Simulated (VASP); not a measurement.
# Lattice of CsAu across functionals and dispersion corrections

Which functional gives the lattice of CsAu as experiment finds it, and is a dearer one worth its cost? The levels: PBEsol, LDA, PBE, r2SCAN and PBEsol + D3(BJ). The start is a cell from a database of measured crystal structures.

Method: PBEsol; plane waves and PAW (Cs_sv, Au), in the first sound run; inputs show where later runs differ, in VASP 6.6.1.

## (1) The starting structure

Before any relaxation, the start is as follows. Symmetry: Pm-3m, No. 221, cubic system. The conventional cell has a = 4.258 Å, b = 4.258 Å, c = 4.258 Å, α = 90.00°, β = 90.00°, γ = 90.00°. Cs has 8 Au at 3.69 Å nearest. Au has 8 Cs at 3.69 Å nearest. Farther neighbours are not listed.

## (2) Relaxation with PBEsol

Properties are meant for the cell that this level of theory prefers, so cell and atoms are relaxed first (ISIF = 3) until forces and stress are small; EDIFFG sets the threshold. PBEsol restores the gradient expansion of exchange and is tuned for the cells of solids.

INCAR reads:

```
SYSTEM = CsAu
PREC = Accurate
ENCUT = 520
EDIFF = 1E-06
NELM = 100
ISMEAR = -1
SIGMA = 0.05
LREAL = .FALSE.
ALGO = Normal
GGA = PS
NBANDS = 16
LASPH = .TRUE.
LORBIT = 11
LWAVE = .FALSE.
LCHARG = .FALSE.
KPAR = 2
IBRION = 2
NSW = 60
ISIF = 3
EDIFFG = -0.01
```

POSCAR reads:

```
CsAu
1.0
    4.2580000000      0.0000000000      0.0000000000
    0.0000000000      4.2580000000      0.0000000000
    0.0000000000      0.0000000000      4.2580000000
Cs Au
1 1
Direct
    0.5000000000      0.5000000000      0.5000000000
    0.0000000000      0.0000000000      0.0000000000
```

KPOINTS reads:

```
Automatic mesh
0
Gamma
5 5 5
0 0 0
```

Potentials, in the order of the species: Cs_sv and Au (PBE family, release 64).

The run is started by

```bash
> mpirun -np 2 vasp_std
```

Output:

```text
[banner, memory and clock lines left out]
running    2 mpi-ranks, on    1 nodes
 distrk:  each k-point on    1 cores,    2 groups
 distr:  one band on    1 cores,    1 groups

 POSCAR found type information on POSCAR CsAu
 POSCAR found :  2 types and       2 ions
|                                                                             |
|               ----> ADVICE to this user running VASP <----                  |
|                                                                             |
|     You enforced a specific xc type in the INCAR file but a different       |
|     [... a line on the potential file left out ...]
|     I HOPE YOU KNOW WHAT YOU ARE DOING!                                     |
|                                                                             |

 LDA part: xc-table for (Slater+PW92), standard interpolation
 POSCAR, INCAR and KPOINTS ok, starting setup
 FFT: planning ... GRIDC
 FFT: planning ... GRID_SOFT
 FFT: planning ... GRID
 WAVECAR not read
 entering main loop
       N       E                     dE             d eps       ncg     rms          rms(c)
DAV:   1     0.110190909677E+03    0.11019E+03   -0.89339E+03   328   0.107E+03
DAV:   2    -0.467839820906E-01   -0.11024E+03   -0.10326E+03   416   0.201E+02
DAV:   3    -0.528290902489E+01   -0.52361E+01   -0.52273E+01   384   0.463E+01
DAV:   4    -0.532175771031E+01   -0.38849E-01   -0.38846E-01   392   0.440E+00
DAV:   5    -0.532209129848E+01   -0.33359E-03   -0.33359E-03   400   0.394E-01    0.247E+00
DAV:   6    -0.522694065461E+01    0.95151E-01   -0.23727E-01   336   0.343E+00    0.836E-01
DAV:   7    -0.520528728060E+01    0.21653E-01   -0.21433E-02   376   0.949E-01    0.437E-01
DAV:   8    -0.520121065437E+01    0.40766E-02   -0.13917E-02   384   0.793E-01    0.177E-01
DAV:   9    -0.520144920820E+01   -0.23855E-03   -0.95896E-04   360   0.189E-01    0.153E-02
DAV:  10    -0.520145896417E+01   -0.97560E-05   -0.14212E-05   400   0.251E-02    0.998E-03
DAV:  11    -0.520146289945E+01   -0.39353E-05   -0.63462E-06   368   0.162E-02    0.143E-03
DAV:  12    -0.520146311265E+01   -0.21320E-06   -0.35292E-07   224   0.358E-03
   1 F= -.52014631E+01 E0= -.52014631E+01  d E =-.520146E+01
 curvature:   0.00 expect dE= 0.000E+00 dE for cont linesearch  0.000E+00
 trial: gam= 0.00000 g(F)=  0.000E+00 g(S)=  0.121E-01 ort = 0.000E+00 (trialstep = 0.100E+01)
 search vector abs. value=  0.121E-01
 bond charge predicted
       N       E                     dE             d eps       ncg     rms          rms(c)
DAV:   1    -0.541310213067E+01   -0.21164E+00   -0.33193E+00   320   0.135E+01    0.266E+00
DAV:   2    -0.522426708982E+01    0.18884E+00   -0.74471E-01   320   0.587E+00    0.759E-01
DAV:   3    -0.521418032093E+01    0.10087E-01   -0.21135E-02   336   0.885E-01    0.416E-01
DAV:   4    -0.521111813115E+01    0.30622E-02   -0.11609E-02   336   0.494E-01    0.941E-02
DAV:   5    -0.521119587266E+01   -0.77742E-04   -0.80142E-04   336   0.203E-01    0.667E-02
DAV:   6    -0.521118049170E+01    0.15381E-04   -0.10374E-04   352   0.678E-02    0.125E-02
DAV:   7    -0.521117577956E+01    0.47121E-05   -0.15672E-05   360   0.260E-02    0.495E-03
DAV:   8    -0.521117588320E+01   -0.10364E-06   -0.10845E-06   240   0.758E-03
   2 F= -.52111759E+01 E0= -.52111759E+01  d E =-.971277E-02
[...]
3 F= -.52155131E+01 E0= -.52155131E+01  d E =-.140500E-01
 curvature:  -1.09 expect dE=-0.161E-03 dE for cont linesearch -0.161E-03
 ZBRENT: extrapolating
 opt :   2.2240  next Energy=    -5.215671 (dE=-0.142E-01)
 bond charge predicted
       N       E                     dE             d eps       ncg     rms          rms(c)
DAV:   1    -0.522698600307E+01   -0.11473E-01   -0.18805E-01   320   0.323E+00    0.650E-01
DAV:   2    -0.521642776306E+01    0.10558E-01   -0.38194E-02   320   0.134E+00    0.188E-01
DAV:   3    -0.521584807098E+01    0.57969E-03   -0.11403E-03   336   0.199E-01    0.114E-01
DAV:   4    -0.521568479850E+01    0.16327E-03   -0.63673E-04   336   0.117E-01    0.241E-02
DAV:   5    -0.521569272290E+01   -0.79244E-05   -0.55795E-05   336   0.552E-02    0.167E-02
DAV:   6    -0.521569007482E+01    0.26481E-05   -0.93460E-06   328   0.215E-02    0.367E-03
DAV:   7    -0.521568963326E+01    0.44156E-06   -0.18997E-06   256   0.860E-03
   4 F= -.52156896E+01 E0= -.52156896E+01  d E =-.142265E-01
 curvature:  -1.07 expect dE=-0.253E-06 dE for cont linesearch -0.253E-06
 trial: gam=-0.00439 g(F)=  0.191E-66 g(S)=  0.237E-06 ort = 0.536E-04 (trialstep = 0.124E+01)
 search vector abs. value=  0.105E-09
 reached required accuracy - stopping structural energy minimisation
```

Run time: 31 s. Hardware: 2 MPI ranks of AMD EPYC 7R43, shared host; peak memory 0.28 GiB; 59 s of CPU time.

The logs omit lines about the potential files and the build; timing stands in the text.

From OUTCAR (step 2):

```text
ion  position               nearest neighbor table
   1  0.500  0.500  0.500-
   2  0.000  0.000  0.000-

  LATTYP: Found a simple cubic cell.
 ALAT       =     4.2580000000

 Subroutine GETGRP returns: Found 48 space group operations
 (whereof 48 operations were pure point group operations)

The static configuration has the point symmetry O_h .

 Found     10 irreducible k-points:

   k-points           NKPTS =     10   k-points in BZ     NKDIM =     10   number of bands    NBANDS=     16

   dimension x,y,z NGX =    32 NGY =   32 NGZ =   32
   dimension x,y,z NGXF=    64 NGYF=   64 NGZF=   64

   ENCUT  =  520.0 eV  38.22 Ry    6.18 a.u.   7.92  7.92  7.92*2*pi/ulx,y,z

   NELECT =      20.0000    total number of electrons

 k-points in reciprocal lattice and weights: Automatic mesh
   0.00000000  0.00000000  0.00000000       0.008
   0.20000000  0.00000000  0.00000000       0.048
   0.40000000  0.00000000  0.00000000       0.048
   0.20000000  0.20000000  0.00000000       0.096
   0.40000000  0.20000000  0.00000000       0.192
   0.40000000  0.40000000  0.00000000       0.096
   0.20000000  0.20000000  0.20000000       0.064
   0.40000000  0.20000000  0.20000000       0.192
   0.40000000  0.40000000  0.20000000       0.192
   0.40000000  0.40000000  0.40000000       0.064

 average (electrostatic) potential at core
       1 -48.4673       2 -69.3185

 E-fermi :   2.6185

 k-point     1 :       0.0000    0.0000    0.0000
  band No.  band energies     occupation
    ...
      6      -0.4272      2.00000
      7      -0.4272      2.00000
      8       0.0607      2.00000
      9       0.0607      2.00000
     10       0.0607      2.00000
     11       6.2760      0.00000
     12       6.2760      0.00000
     13       9.0851      0.00000
     14       9.0851      0.00000
     15       9.0851      0.00000
    ...

 k-point     2 :       0.2000    0.0000    0.0000
  band No.  band energies     occupation
    ...
      6      -0.3629      2.00000
      7      -0.2401      2.00000
      8       0.0742      2.00000
      9       0.0742      2.00000
     10       0.0748      2.00000
     11       5.7937      0.00000
     12       6.2480      0.00000
     13       7.9392      0.00000
     14       7.9392      0.00000
     15       8.4875      0.00000
    ...

 k-point     3 :       0.4000    0.0000    0.0000
  band No.  band energies     occupation
    ...
      6       0.0144      2.00000
      7       0.0978      2.00000
      8       0.1024      2.00000
      9       0.1024      2.00000
     10       0.9986      2.00000
     11       3.6859      0.00000
     12       6.1974      0.00000
     13       6.8938      0.00000
     14       6.8938      0.00000
     15      10.6316      0.00000
    ...

  Total       -0.0018081     -0.0018081     -0.0018081      0.0000000      0.0000000     -0.0000000
  in kB       -0.0401114     -0.0401114     -0.0401114      0.0000000      0.0000000     -0.0000000
  external PRESSURE =      -0.0401114 kB  Pullay stress =       0.0000000 kB

  energy-cutoff  :      520.00
  volume of cell :       72.22
      direct lattice vectors                 reciprocal lattice vectors
     4.164410309 -0.000000000  0.000000000     0.240130037  0.000000000  0.000000000
    -0.000000000  4.164410309 -0.000000000     0.000000000  0.240130037 -0.000000000
    -0.000000000  0.000000000  4.164410309    -0.000000000  0.000000000  0.240130037

 POSITION                                       TOTAL-FORCE (eV/Angst)
 -----------------------------------------------------------------------------------
      2.08221      2.08221      2.08221        -0.000000      0.000000      0.000000
      0.00000      0.00000      0.00000         0.000000     -0.000000      0.000000
 -----------------------------------------------------------------------------------
    total drift:                                0.000000      0.000000     -0.000000

  FREE ENERGIE OF THE ION-ELECTRON SYSTEM (eV)
  ---------------------------------------------------
  free  energy   TOTEN  =        -5.2156896333 eV

  energy  without entropy=       -5.2156896331  energy(sigma->0) =       -5.21568963

 reached required accuracy - stopping structural energy minimisation

 total charge
# of ion       s       p       d       tot
------------------------------------------
    1        1.849   4.653   0.058   6.560
    2        0.822   0.023   8.806   9.651
--------------------------------------------------
tot          2.671   4.676   8.864  16.211

[... 3 further parts left out ...]
```

CONTCAR:

```
CsAu
   1.00000000000000
     4.1644103088335980   -0.0000000000000000    0.0000000000000000
    -0.0000000000000000    4.1644103088335980   -0.0000000000000000
    -0.0000000000000000    0.0000000000000000    4.1644103088335980
  Cs              Au
     1     1
Direct
     0.5000000000000000    0.5000000000000000    0.5000000000000000
     0.0000000000000000    0.0000000000000000    0.0000000000000000
```

The gap is read on the k-mesh alone, so it is an upper bound where the band edges lie off the mesh. The PAW data sets were made with PBE, which is usual practice but a small mismatch for other functionals. The run keeps the 48 symmetry operations of its start, so it cannot find a distortion of lower symmetry.

Relaxation path:

```
step  energy less that of the first step (eV)  largest force (eV/Å)  pressure (GPa)  volume (Å³)
   1                                   0.0000                0.0000           -0.85        77.20
   2                                  -0.0097                0.0000           -0.50        74.93
   3                                  -0.0140                0.0000           -0.10        72.74
   4                                  -0.0142                0.0000            0.00        72.22
```

```
conventional cell, symmetrised  before  after  change
                         a (Å)   4.258  4.164  -2.2 %
                         b (Å)   4.258  4.164  -2.2 %
                         c (Å)   4.258  4.164  -2.2 %
              volume (Å³/atom)   38.60  36.11  -6.5 %
```

Final coordinates:

```xyz
2
Lattice="4.1644 0.0000 0.0000 0.0000 4.1644 0.0000 0.0000 0.0000 4.1644" Properties=species:S:1:pos:R:3 pbc="T T T"
Cs    2.0822    2.0822    2.0822
Au    0.0000    0.0000    0.0000
```

A gap read on the k-mesh alone can miss the band edges.

Numbers from this step:

```
electrons                       : 20
bands                           : 16
irreducible k-points            : 10
symmetry operations             : 48
free energy (TOTEN)             : -5.216 eV
Fermi energy                    : 2.619 eV
pressure                        : -0.004011 GPa
metallic                        : no
valence top at k                : 0.4, 0.4, 0.4
conduction bottom at k          : 0.4, 0, 0
least direct gap at k           : 0.4, 0.4, 0.4
SCF cycles over all ionic steps : 35
gap on the k-mesh               : 2.121 eV
least direct gap on the k-mesh  : 2.492 eV
```

It ends with forces that vanish by symmetry and a pressure of 0.00 GPa. The volume lies -6.5 % from that of the database's start, which holds the thermal and zero-point expansion of its experiment. The conventional cell has a = 4.164 Å.

(Part 1 of 3 ends here.)

[Lines on the potential files, build, host, timing and source positions are cut from VASP's logs without a mark.]

[Logs are printed without paths, hosts, clocks, repeated set-up lines and the standing remarks that a program may print on its own settings, such as how far it seeks lower states.]

[Hosts, paths, dates, database ids (printed as entryN), source tags and the programs' standing remarks are cut or masked in the printed files.]

[A measured line is paired with the nearest computed mode of its activity, which favours agreement.]

[In band tables of VASP the shares of atoms and orbitals are scaled to a sum of 1 inside the atoms' spheres.]
